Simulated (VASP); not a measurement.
# TbCu2S2 (P-3m1) in VASP: equation of state

Aim: energy against volume of TbCu2S2 in PBE, for its equilibrium volume and stiffness.

Everything below comes from runs of VASP 6.6.1. Logs are shortened: lines on timing, memory, paths and dates and some standing lists are left out, and cuts for length are marked.

### 1 Starting point

The structure is trigonal, space group P-3m1 (No. 164). The conventional cell has a = 3.954 Å, b = 3.954 Å, c = 6.372 Å, α = 90.00°, β = 90.00°, γ = 120.00°. Tb (site symmetry -3m) has 6 S at 2.86 Å and 6 Cu at 3.10 Å as nearest neighbours. Around Cu (site symmetry 3m) lie 4 S at 2.31 to 2.55 Å. S (site symmetry 3m) is surrounded by 4 Cu at 2.31 to 2.55 Å.

The cell comes from a database or a generator and needn't be the stable form of this composition.

### 2 Equation of state, PBE, collinear spin, ferromagnetic start, 16.22 Å³/atom (volume scaled by 0.94)

File INCAR:

```
ALGO     = Normal         # electronic algorithm
EDIFF    = 1E-7           # SCF threshold, eV
ENCUT    = 520            # plane-wave cutoff, eV
GGA      = PE             # functional
ISIF     = 2              # what is computed and relaxed
ISMEAR   = -1             # smearing method
ISPIN    = 2              # spin polarisation
LASPH    = T              # aspherical terms in the spheres
LCHARG   = F              # write CHGCAR
LMAXMIX  = 6              # l up to which the mixer works
LORBIT   = 11             # projections on sites
LREAL    = F              # projectors in reciprocal space
LWAVE    = F              # write WAVECAR
MAGMOM   = 6 0.6 0.6 0 0  # initial moments
NBANDS   = 38             # bands
NELM     = 150            # most SCF steps
PREC     = Accurate       # precision mode
SIGMA    = 0.05           # smearing width, eV
```

File KPOINTS:

```
k-points
0
Gamma
  8 8 4
```

File POSCAR:

```
TbCu2S2
1.0
    3.8732378959      0.0000000000      0.0000000000
   -1.9366189479      3.3543224127      0.0000000000
    0.0000000000      0.0000000000      6.2418119915
Tb Cu S
1 2 2
Direct
    0.0000000000      0.0000000000      0.0000000000
    0.3333333333      0.6666666667      0.3285090000
    0.6666666667      0.3333333333      0.6714910000
    0.3333333333      0.6666666667      0.7294860000
    0.6666666667      0.3333333333      0.2705140000
```

Potentials or basis: VASP PAW PBE potentials, release 64 (Tb, Cu, S).

The run is started by

```bash
cat potpaw_PBE.64/Tb/POTCAR potpaw_PBE.64/Cu/POTCAR potpaw_PBE.64/S/POTCAR > POTCAR
mpirun -np 1 vasp_std > vasp.out
```

OUTCAR:

```text
EDIFF = 1E-7
   ENCUT = 520
   GGA = PE
   ISIF = 2
   ISMEAR = -1
   ISPIN = 2
   LASPH = T
   LORBIT = 11
   LREAL = F
   NELM = 150
   PREC = Accurate

 Found     35 irreducible k-points:

 Following reciprocal coordinates:
            Coordinates               Weight
  0.000000  0.000000  0.000000      1.000000
  0.125000  0.000000  0.000000      6.000000
  0.250000  0.000000  0.000000      6.000000
  0.375000  0.000000  0.000000      6.000000
  0.500000  0.000000  0.000000      3.000000
  0.125000  0.125000  0.000000      6.000000
   k-points           NKPTS =     35   k-points in BZ     NKDIM =     35   number of bands    NBANDS=     38
   number of dos      NEDOS =    301   number of ions     NIONS =      5
   total plane-waves  NPLWV =  43200
   dimension x,y,z NGX =    30 NGY =   30 NGZ =   48
   dimension x,y,z NGXF=    60 NGYF=   60 NGZF=   96
   ions per type =               1   2   2
   NGX,Y,Z   is equivalent  to a cutoff of  12.88, 12.88, 12.78 a.u.
   NGXF,Y,Z  is equivalent  to a cutoff of  25.75, 25.75, 25.57 a.u.
 SYSTEM =  unknown system
   PREC   = accura    normal or accurate (medium, high low for compatibility)
   ISTART =      0    job   : 0-new  1-cont  2-samecut
   ICHARG =      2    charge: 1-file 2-atom 10-const
   ISPIN  =      2    spin polarized calculation?
   LNONCOLLINEAR =      F non collinear calculations
   LSORBIT =      F    spin-orbit coupling
   LASPH  =      T    aspherical Exc in radial PAW
   ENCUT  =  520.0 eV  38.22 Ry    6.18 a.u.   7.20  7.20 11.61*2*pi/ulx,y,z
   NELM   =    150;   NELMIN=  2; NELMDL= -5     # of ELM steps
   EDIFF  = 0.1E-06   stopping-criterion for ELM
   LREAL  =      F    real-space projection
   EDIFFG = 0.1E-05   stopping-criterion for IOM
   NSW    =      0    number of steps for IOM
   IBRION =     -1    ionic relax: 0-MD 1-quasi-New 2-CG
   NFREE  =      0    steps in history (QN), initial steepest desc. (CG)
   ISIF   =      2    stress and relaxation
   ISYM   =      2    0-nonsym 1-usesym 2-fastsym
   POTIM  = 0.5000    time-step for ionic-motion
   TEBEG  =    0.0;   TEEND  =   0.0 temperature during run
   PSTRESS=    0.0 pullay stress
   NELECT =      53.0000    total number of electrons
   NUPDOWN=      -1.0000    fix difference up-down
   EMIN   =  10.00;   EMAX   =-10.00  energy-range for DOS
   EFERMI =   0.00;   METHOD = LEGACY
   ISMEAR =    -1;   SIGMA  =   0.05  broadening in eV -4-tet -1-fermi 0-gaus
   EFERMI_NEDOS =   21; number of points for ismear=-14 and -15
   IALGO  =     38    algorithm
   IMIX   =      4    mixing-type and parameters
     AMIX     =   0.40;   BMIX     =  1.00
     AMIX_MAG =   1.60;   BMIX_MAG =  1.00
  volume/ion in A,a.u.               =      16.22       109.45
  Fermi-wavevector in a.u.,A,eV,Ry     =   1.420704  2.684741 27.461993  2.018400
  Thomas-Fermi vector in A             =   2.541591
   LORBIT       =     11    0 simple, 1 ext, 2 COOP (PROOUT), +10 PAW based schemes
   GGA     = PE    functional components
   LHFCALC =     F    Hartree Fock is set to
   AEXX    =    0.0000 exact exchange contribution
   IVDW    =     0    specifies the selected vdW correction
   LEPSILON=     F    determine dielectric tensor
   LRPA    =     F    only Hartree local field effects (RPA)
 spin polarized calculation
  energy-cutoff  :      520.00
  volume of cell :       81.09
 maximum number of plane-waves:      2210
 NGX is ok and might be reduce to    30
   NGX = 15   NGY = 15   NGZ = 23

 number of electron      52.9999973 magnetization       5.4975458

 Free energy of the ion-electron system (eV)
  ---------------------------------------------------
  ext. energy  EPLUGINS =         0.00000000
  ---------------------------------------------------
  free energy    TOTEN  =       -29.47085581 eV

  energy without entropy =      -29.41116238  energy(sigma->0) =      -29.44100910

 E-fermi :   7.6832     XC(G=0): -11.3361

 val. band max:        7.6816741100   @ k =   0.2500   0.1250   0.0000
 cond. band min:       7.6931162558   @ k =   0.0000   0.0000   0.5000
 fundamental gap:      0.0114421458
 Fermi energy:         7.6832431381

 spin component 1

 k-point     1 :       0.0000    0.0000    0.0000
  band No.  band energies     occupation
      1     -38.5295      1.00000
      2     -15.4469      1.00000
      3     -15.2136      1.00000
      4     -15.2136      1.00000
      5      -8.2573      1.00000
      6      -6.9718      1.00000
[... 30 lines left out ...]
     37      11.9894      0.00000
     38      11.9894      0.00000

 k-point     2 :       0.1250    0.0000    0.0000
  band No.  band energies     occupation
      1     -38.5271      1.00000
      2     -15.4289      1.00000
      3     -15.2729      1.00000
      4     -15.2252      1.00000
      5      -8.1193      1.00000
      6      -6.9810      1.00000
[... 30 lines left out ...]
     37      12.1838      0.00000
     38      12.7552      0.00000

 k-point     3 :       0.2500    0.0000    0.0000
  band No.  band energies     occupation
      1     -38.5213      1.00000
      2     -15.4146      1.00000
      3     -15.3810      1.00000
      4     -15.2530      1.00000
      5      -7.7682      1.00000
      6      -7.0046      1.00000
[... 30 lines left out ...]
     37      12.5114      0.00000
     38      13.1717      0.00000

 k-point     4 :       0.3750    0.0000    0.0000
  band No.  band energies     occupation
      1     -38.5154      1.00000
      2     -15.5437      1.00000
      3     -15.3385      1.00000
      4     -15.2806      1.00000
      5      -7.3761      1.00000
      6      -7.0359      1.00000
[... 30 lines left out ...]
     37      13.2178      0.00000
     38      13.7393      0.00000

 k-point     5 :       0.5000    0.0000    0.0000
  band No.  band energies     occupation
      1     -38.5130      1.00000
      2     -15.5963      1.00000
      3     -15.3198      1.00000
      4     -15.2919      1.00000
      5      -7.1786      1.00000
      6      -7.0700      1.00000
[... 30 lines left out ...]
     37      12.9121      0.00000
     38      13.8326      0.00000

 k-point     6 :       0.1250    0.1250    0.0000
  band No.  band energies     occupation
      1     -38.5230      1.00000
      2     -15.3981      1.00000
      3     -15.3647      1.00000
      4     -15.2513      1.00000
      5      -7.8743      1.00000
      6      -6.9968      1.00000
[... 30 lines left out ...]
     37      12.4636      0.00000
     38      13.3959      0.00000

 [... further k-points ...]

 spin component 2

 k-point     1 :       0.0000    0.0000    0.0000
  band No.  band energies     occupation
      1     -36.0583      1.00000
      2     -13.8334      1.00000
      3     -13.4476      1.00000
      4     -13.4476      1.00000
      5      -8.2593      1.00000
      6      -6.8769      1.00000
[... 30 lines left out ...]
     37      12.1326      0.00000
     38      12.1326      0.00000

 k-point     2 :       0.1250    0.0000    0.0000
  band No.  band energies     occupation
      1     -36.0552      1.00000
      2     -13.8061      1.00000
      3     -13.5299      1.00000
      4     -13.4623      1.00000
      5      -8.1088      1.00000
      6      -6.9006      1.00000
[... 30 lines left out ...]
     37      12.3274      0.00000
     38      12.8894      0.00000

 k-point     3 :       0.2500    0.0000    0.0000
  band No.  band energies     occupation
      1     -36.0476      1.00000
      2     -13.7486      1.00000
      3     -13.7070      1.00000
      4     -13.4975      1.00000
      5      -7.7359      1.00000
      6      -6.9573      1.00000
[... 30 lines left out ...]
     37      12.7419      0.00000
     38      13.3234      0.00000

 k-point     4 :       0.3750    0.0000    0.0000
  band No.  band energies     occupation
      1     -36.0399      1.00000
      2     -13.8937      1.00000
      3     -13.6659      1.00000
      4     -13.5323      1.00000
      5      -7.3456      1.00000
      6      -7.0053      1.00000
[... 30 lines left out ...]
     37      13.4255      0.00000
     38      14.0522      0.00000

 k-point     5 :       0.5000    0.0000    0.0000
  band No.  band energies     occupation
      1     -36.0368      1.00000
      2     -13.9616      1.00000
      3     -13.6371      1.00000
      4     -13.5466      1.00000
      5      -7.1952      1.00000
      6      -7.0016      1.00000
[... 30 lines left out ...]
     37      13.0219      0.00000
     38      13.9980      0.00000

 k-point     6 :       0.1250    0.1250    0.0000
  band No.  band energies     occupation
      1     -36.0498      1.00000
      2     -13.7593      1.00000
      3     -13.6548      1.00000
      4     -13.4960      1.00000
      5      -7.8466      1.00000
      6      -6.9404      1.00000
[... 30 lines left out ...]
     37      12.6241      0.00000
     38      13.5409      0.00000

 [... further k-points ...]

------------------------ aborting loop because EDIFF is reached ----------------------------------------

  FORCE on cell =-STRESS in cart. coord.  units (eV):
  Direction    XX          YY          ZZ          XY          YZ          ZX
  --------------------------------------------------------------------------------------
  -------------------------------------------------------------------------------------
  Total        4.0747633      4.0747633      3.8129228      0.0000000      0.0000000      0.0000000
  in kB       80.5050842     80.5050842     75.3319022      0.0000000      0.0000000      0.0000000
  external PRESSURE =      78.7806902 kB  Pullay stress =       0.0000000 kB

 VOLUME and BASIS-vectors are now :
 -----------------------------------------------------------------------------
  energy-cutoff  :      520.00
  volume of cell :       81.09
      direct lattice vectors                 reciprocal lattice vectors
     3.873237896  0.000000000  0.000000000     0.258181921  0.149061402  0.000000000
    -1.936618948  3.354322413  0.000000000     0.000000000  0.298122803  0.000000000
     0.000000000  0.000000000  6.241811991     0.000000000  0.000000000  0.160209888

 POSITION                                       TOTAL-FORCE (eV/Angst)
 -----------------------------------------------------------------------------------
      0.00000      0.00000      0.00000         0.000000      0.000000      0.000000
     -0.00000      2.23621      2.05049        -0.000000      0.000000      0.323799
      1.93662      1.11811      4.19132         0.000000      0.000000     -0.323799
     -0.00000      2.23621      4.55331        -0.000000     -0.000000      0.130594
      1.93662      1.11811      1.68850         0.000000     -0.000000     -0.130594
 -----------------------------------------------------------------------------------
    total drift:                               -0.000000      0.000000      0.000000

  FREE ENERGIE OF THE ION-ELECTRON SYSTEM (eV)
  ---------------------------------------------------
  free  energy   TOTEN  =       -29.4708558142 eV

  energy  without entropy=      -29.4111623840  energy(sigma->0) =      -29.44100910

 total charge

# of ion       s       p       d       f       tot
--------------------------------------------------
    1        2.022   5.653   0.510   8.245  16.430
    2        0.395   0.405   9.263   0.000  10.064
    3        0.395   0.405   9.263   0.000  10.064
    4        1.306   2.435   0.000   0.000   3.742
    5        1.306   2.435   0.000   0.000   3.742
--------------------------------------------------
tot          5.426  11.334  19.037   8.245  44.042

 magnetization (x)

# of ion       s       p       d       f       tot
--------------------------------------------------
    1       -0.006  -0.055   0.026   5.527   5.493
    2       -0.006  -0.003  -0.009   0.000  -0.018
    3       -0.006  -0.003  -0.009   0.000  -0.018
    4       -0.002  -0.013   0.000   0.000  -0.015
    5       -0.002  -0.013   0.000   0.000  -0.015
--------------------------------------------------
tot         -0.022  -0.087   0.008   5.527   5.426
```

Run time: 8.5 min. Hardware: 1 thread of Intel Xeon Platinum 8559C (Emerald Rapids), shared host; peak memory 0.36 GiB.

What came out:

```yaml
Free_energy: -29.4709 eV
Pressure: 7.9 GPa
Largest_force: 0.324 eV/Å
Band_gap_on_the_k_mesh: none (metal or under the smearing width)
Net_moment: 5.50 μB per cell
Site_moments: Tb +5.49; Cu -0.02; S -0.01 μB
Valence_electrons_inside_the_program's_atomic_spheres: Tb 16.43; Cu 10.06; S 3.74
```

Caveat: the magnetic or orbital state may not be the lowest; spin-orbit coupling is left out, which moves the levels of the heavy elements; without U or exact exchange the f levels are misplaced, which can close gaps and shift moments and volumes.

### 3 Equation of state, PBE, collinear spin, ferromagnetic start, 16.56 Å³/atom (volume scaled by 0.96)

File INCAR:

```
ALGO = Normal
EDIFF = 1E-7
ENCUT = 520
GGA = PE
ISIF = 2
ISMEAR = -1
ISPIN = 2
LASPH = T
LCHARG = F
LMAXMIX = 6
LORBIT = 11
LREAL = F
LWAVE = F
MAGMOM = 6 0.6 0.6 0 0
NBANDS = 38
NELM = 120
PREC = Accurate
SIGMA = 0.05
```

KPOINTS is that of step 2.

POSCAR, as its differences from that of step 2:

```diff
@@ -2,5 +2,5 @@
 1.0
-    3.8732378959      0.0000000000      0.0000000000
-   -1.9366189479      3.3543224127      0.0000000000
-    0.0000000000      0.0000000000      6.2418119915
+    3.9005151178      0.0000000000      0.0000000000
+   -1.9502575589      3.3779451798      0.0000000000
+    0.0000000000      0.0000000000      6.2857698623
 Tb Cu S
```

Potentials or basis: VASP PAW PBE potentials, release 64 (Tb, Cu, S).

The run is started by

```bash
cat potpaw_PBE.64/Tb/POTCAR potpaw_PBE.64/Cu/POTCAR potpaw_PBE.64/S/POTCAR > POTCAR
mpirun -np 1 vasp_std > vasp.out
```

It took 8.8 min on 1 thread of Intel Xeon Platinum 8559C (Emerald Rapids), shared host; peak memory 0.37 GiB.

It converged, with:

- Free energy: -29.5436 eV
- Pressure: 5.5 GPa
- Largest force: 0.282 eV/Å
- Band gap on the k mesh: none (metal or under the smearing width)
- Net moment: 5.49 μB per cell
- Site moments: Tb +5.49; Cu -0.02; S -0.01 μB
- Valence electrons inside the program's atomic spheres: Tb 16.42; Cu 10.04; S 3.73

Caveat: the magnetic or orbital state may not be the lowest; spin-orbit coupling is left out, which moves the levels of the heavy elements; without U or exact exchange the f levels are misplaced, which can close gaps and shift moments and volumes.

### 4 Equation of state, PBE, collinear spin, ferromagnetic start, 16.91 Å³/atom (volume scaled by 0.98)

File INCAR:

```
SYSTEM = TbCu2S2
  PREC = Accurate
  ENCUT = 520
  EDIFF = 1E-7
  ISMEAR = -1
  SIGMA = 0.05
  LREAL = .False.
  LASPH = .True.
  NELM = 100
  ALGO = Normal
  ISIF = 2
  LWAVE = .False.
  LCHARG = .False.
  ISPIN = 2
  MAGMOM = 6 0.6 0.6 0 0
  LORBIT = 11
  LMAXMIX = 6
  GGA = PE
  NBANDS = 38
```

File KPOINTS:

```
Automatic mesh
0
Gamma
  8 8 4
  0 0 0
```

POSCAR, as its differences from that of step 3:

```diff
@@ -2,5 +2,5 @@
 1.0
-    3.9005151178      0.0000000000      0.0000000000
-   -1.9502575589      3.3779451798      0.0000000000
-    0.0000000000      0.0000000000      6.2857698623
+    3.9274160721      0.0000000000      0.0000000000
+   -1.9637080361      3.4012420897      0.0000000000
+    0.0000000000      0.0000000000      6.3291213692
 Tb Cu S
```

The run is started by

```bash
cat potpaw_PBE.64/Tb/POTCAR potpaw_PBE.64/Cu/POTCAR potpaw_PBE.64/S/POTCAR > POTCAR
mpirun -np 1 vasp_std > vasp.out
```

It took 6.9 min on 1 thread of Intel Xeon Platinum 8559C (Emerald Rapids), shared host; peak memory 0.38 GiB.

It converged, with:

| Quantity | Value |
| --- | --- |
| Free energy | -29.5922 eV |
| Pressure | 3.5 GPa |
| Largest force | 0.242 eV/Å |
| Band gap on the k mesh | none (metal or under the smearing width) |
| Net moment | 5.49 μB per cell |
| Site moments | Tb +5.48; Cu -0.02; S -0.01 μB |
| Valence electrons inside the program's atomic spheres | Tb 16.40; Cu 10.02; S 3.72 |

Caveat: the magnetic or orbital state may not be the lowest; spin-orbit coupling is left out, which moves the levels of the heavy elements; without U or exact exchange the f levels are misplaced, which can close gaps and shift moments and volumes.

### 5 Equation of state, PBE, collinear spin, ferromagnetic start, 17.60 Å³/atom (volume scaled by 1.02)

File INCAR:

```
SYSTEM = TbCu2S2
  ALGO = Normal
  EDIFF = 1E-7
  ENCUT = 520
  GGA = PE
  ISIF = 2
  ISMEAR = -1
  ISPIN = 2
  LASPH = .True.
  LCHARG = .False.
  LMAXMIX = 6
  LORBIT = 11
  LREAL = .False.
  LWAVE = .False.
  MAGMOM = 6 0.6 0.6 0 0
  NBANDS = 38
  NELM = 100
  PREC = Accurate
  SIGMA = 0.05
```

File KPOINTS:

```
k-points
0
Gamma
  8 8 4
  0 0 0
```

POSCAR, as its differences from that of step 4:

```diff
@@ -2,5 +2,5 @@
 1.0
-    3.9274160721      0.0000000000      0.0000000000
-   -1.9637080361      3.4012420897      0.0000000000
-    0.0000000000      0.0000000000      6.3291213692
+    3.9801393577      0.0000000000      0.0000000000
+   -1.9900696788      3.4469017943      0.0000000000
+    0.0000000000      0.0000000000      6.4140861570
 Tb Cu S
```

The run is started by

```bash
cat potpaw_PBE.64/Tb/POTCAR potpaw_PBE.64/Cu/POTCAR potpaw_PBE.64/S/POTCAR > POTCAR
mpirun -np 1 vasp_std > vasp.out
```

Run time: 7.5 min. Hardware: 1 thread of Intel Xeon Platinum 8559C (Emerald Rapids), shared host; peak memory 0.39 GiB.

It converged, with:

| Property | Result |
| --- | --- |
| Free energy | -29.6263 eV |
| Pressure | -0.1 GPa |
| Largest force | 0.171 eV/Å |
| Band gap on the k mesh | none (metal or under the smearing width) |
| Net moment | 5.48 μB per cell |
| Site moments | Tb +5.47; Cu -0.02; S -0.02 μB |
| Valence electrons inside the program's atomic spheres | Tb 16.38; Cu 9.98; S 3.71 |

Caveat: the magnetic or orbital state may not be the lowest; spin-orbit coupling is left out, which moves the levels of the heavy elements; without U or exact exchange the f levels are misplaced, which can close gaps and shift moments and volumes.

[end of part 1 of 2]
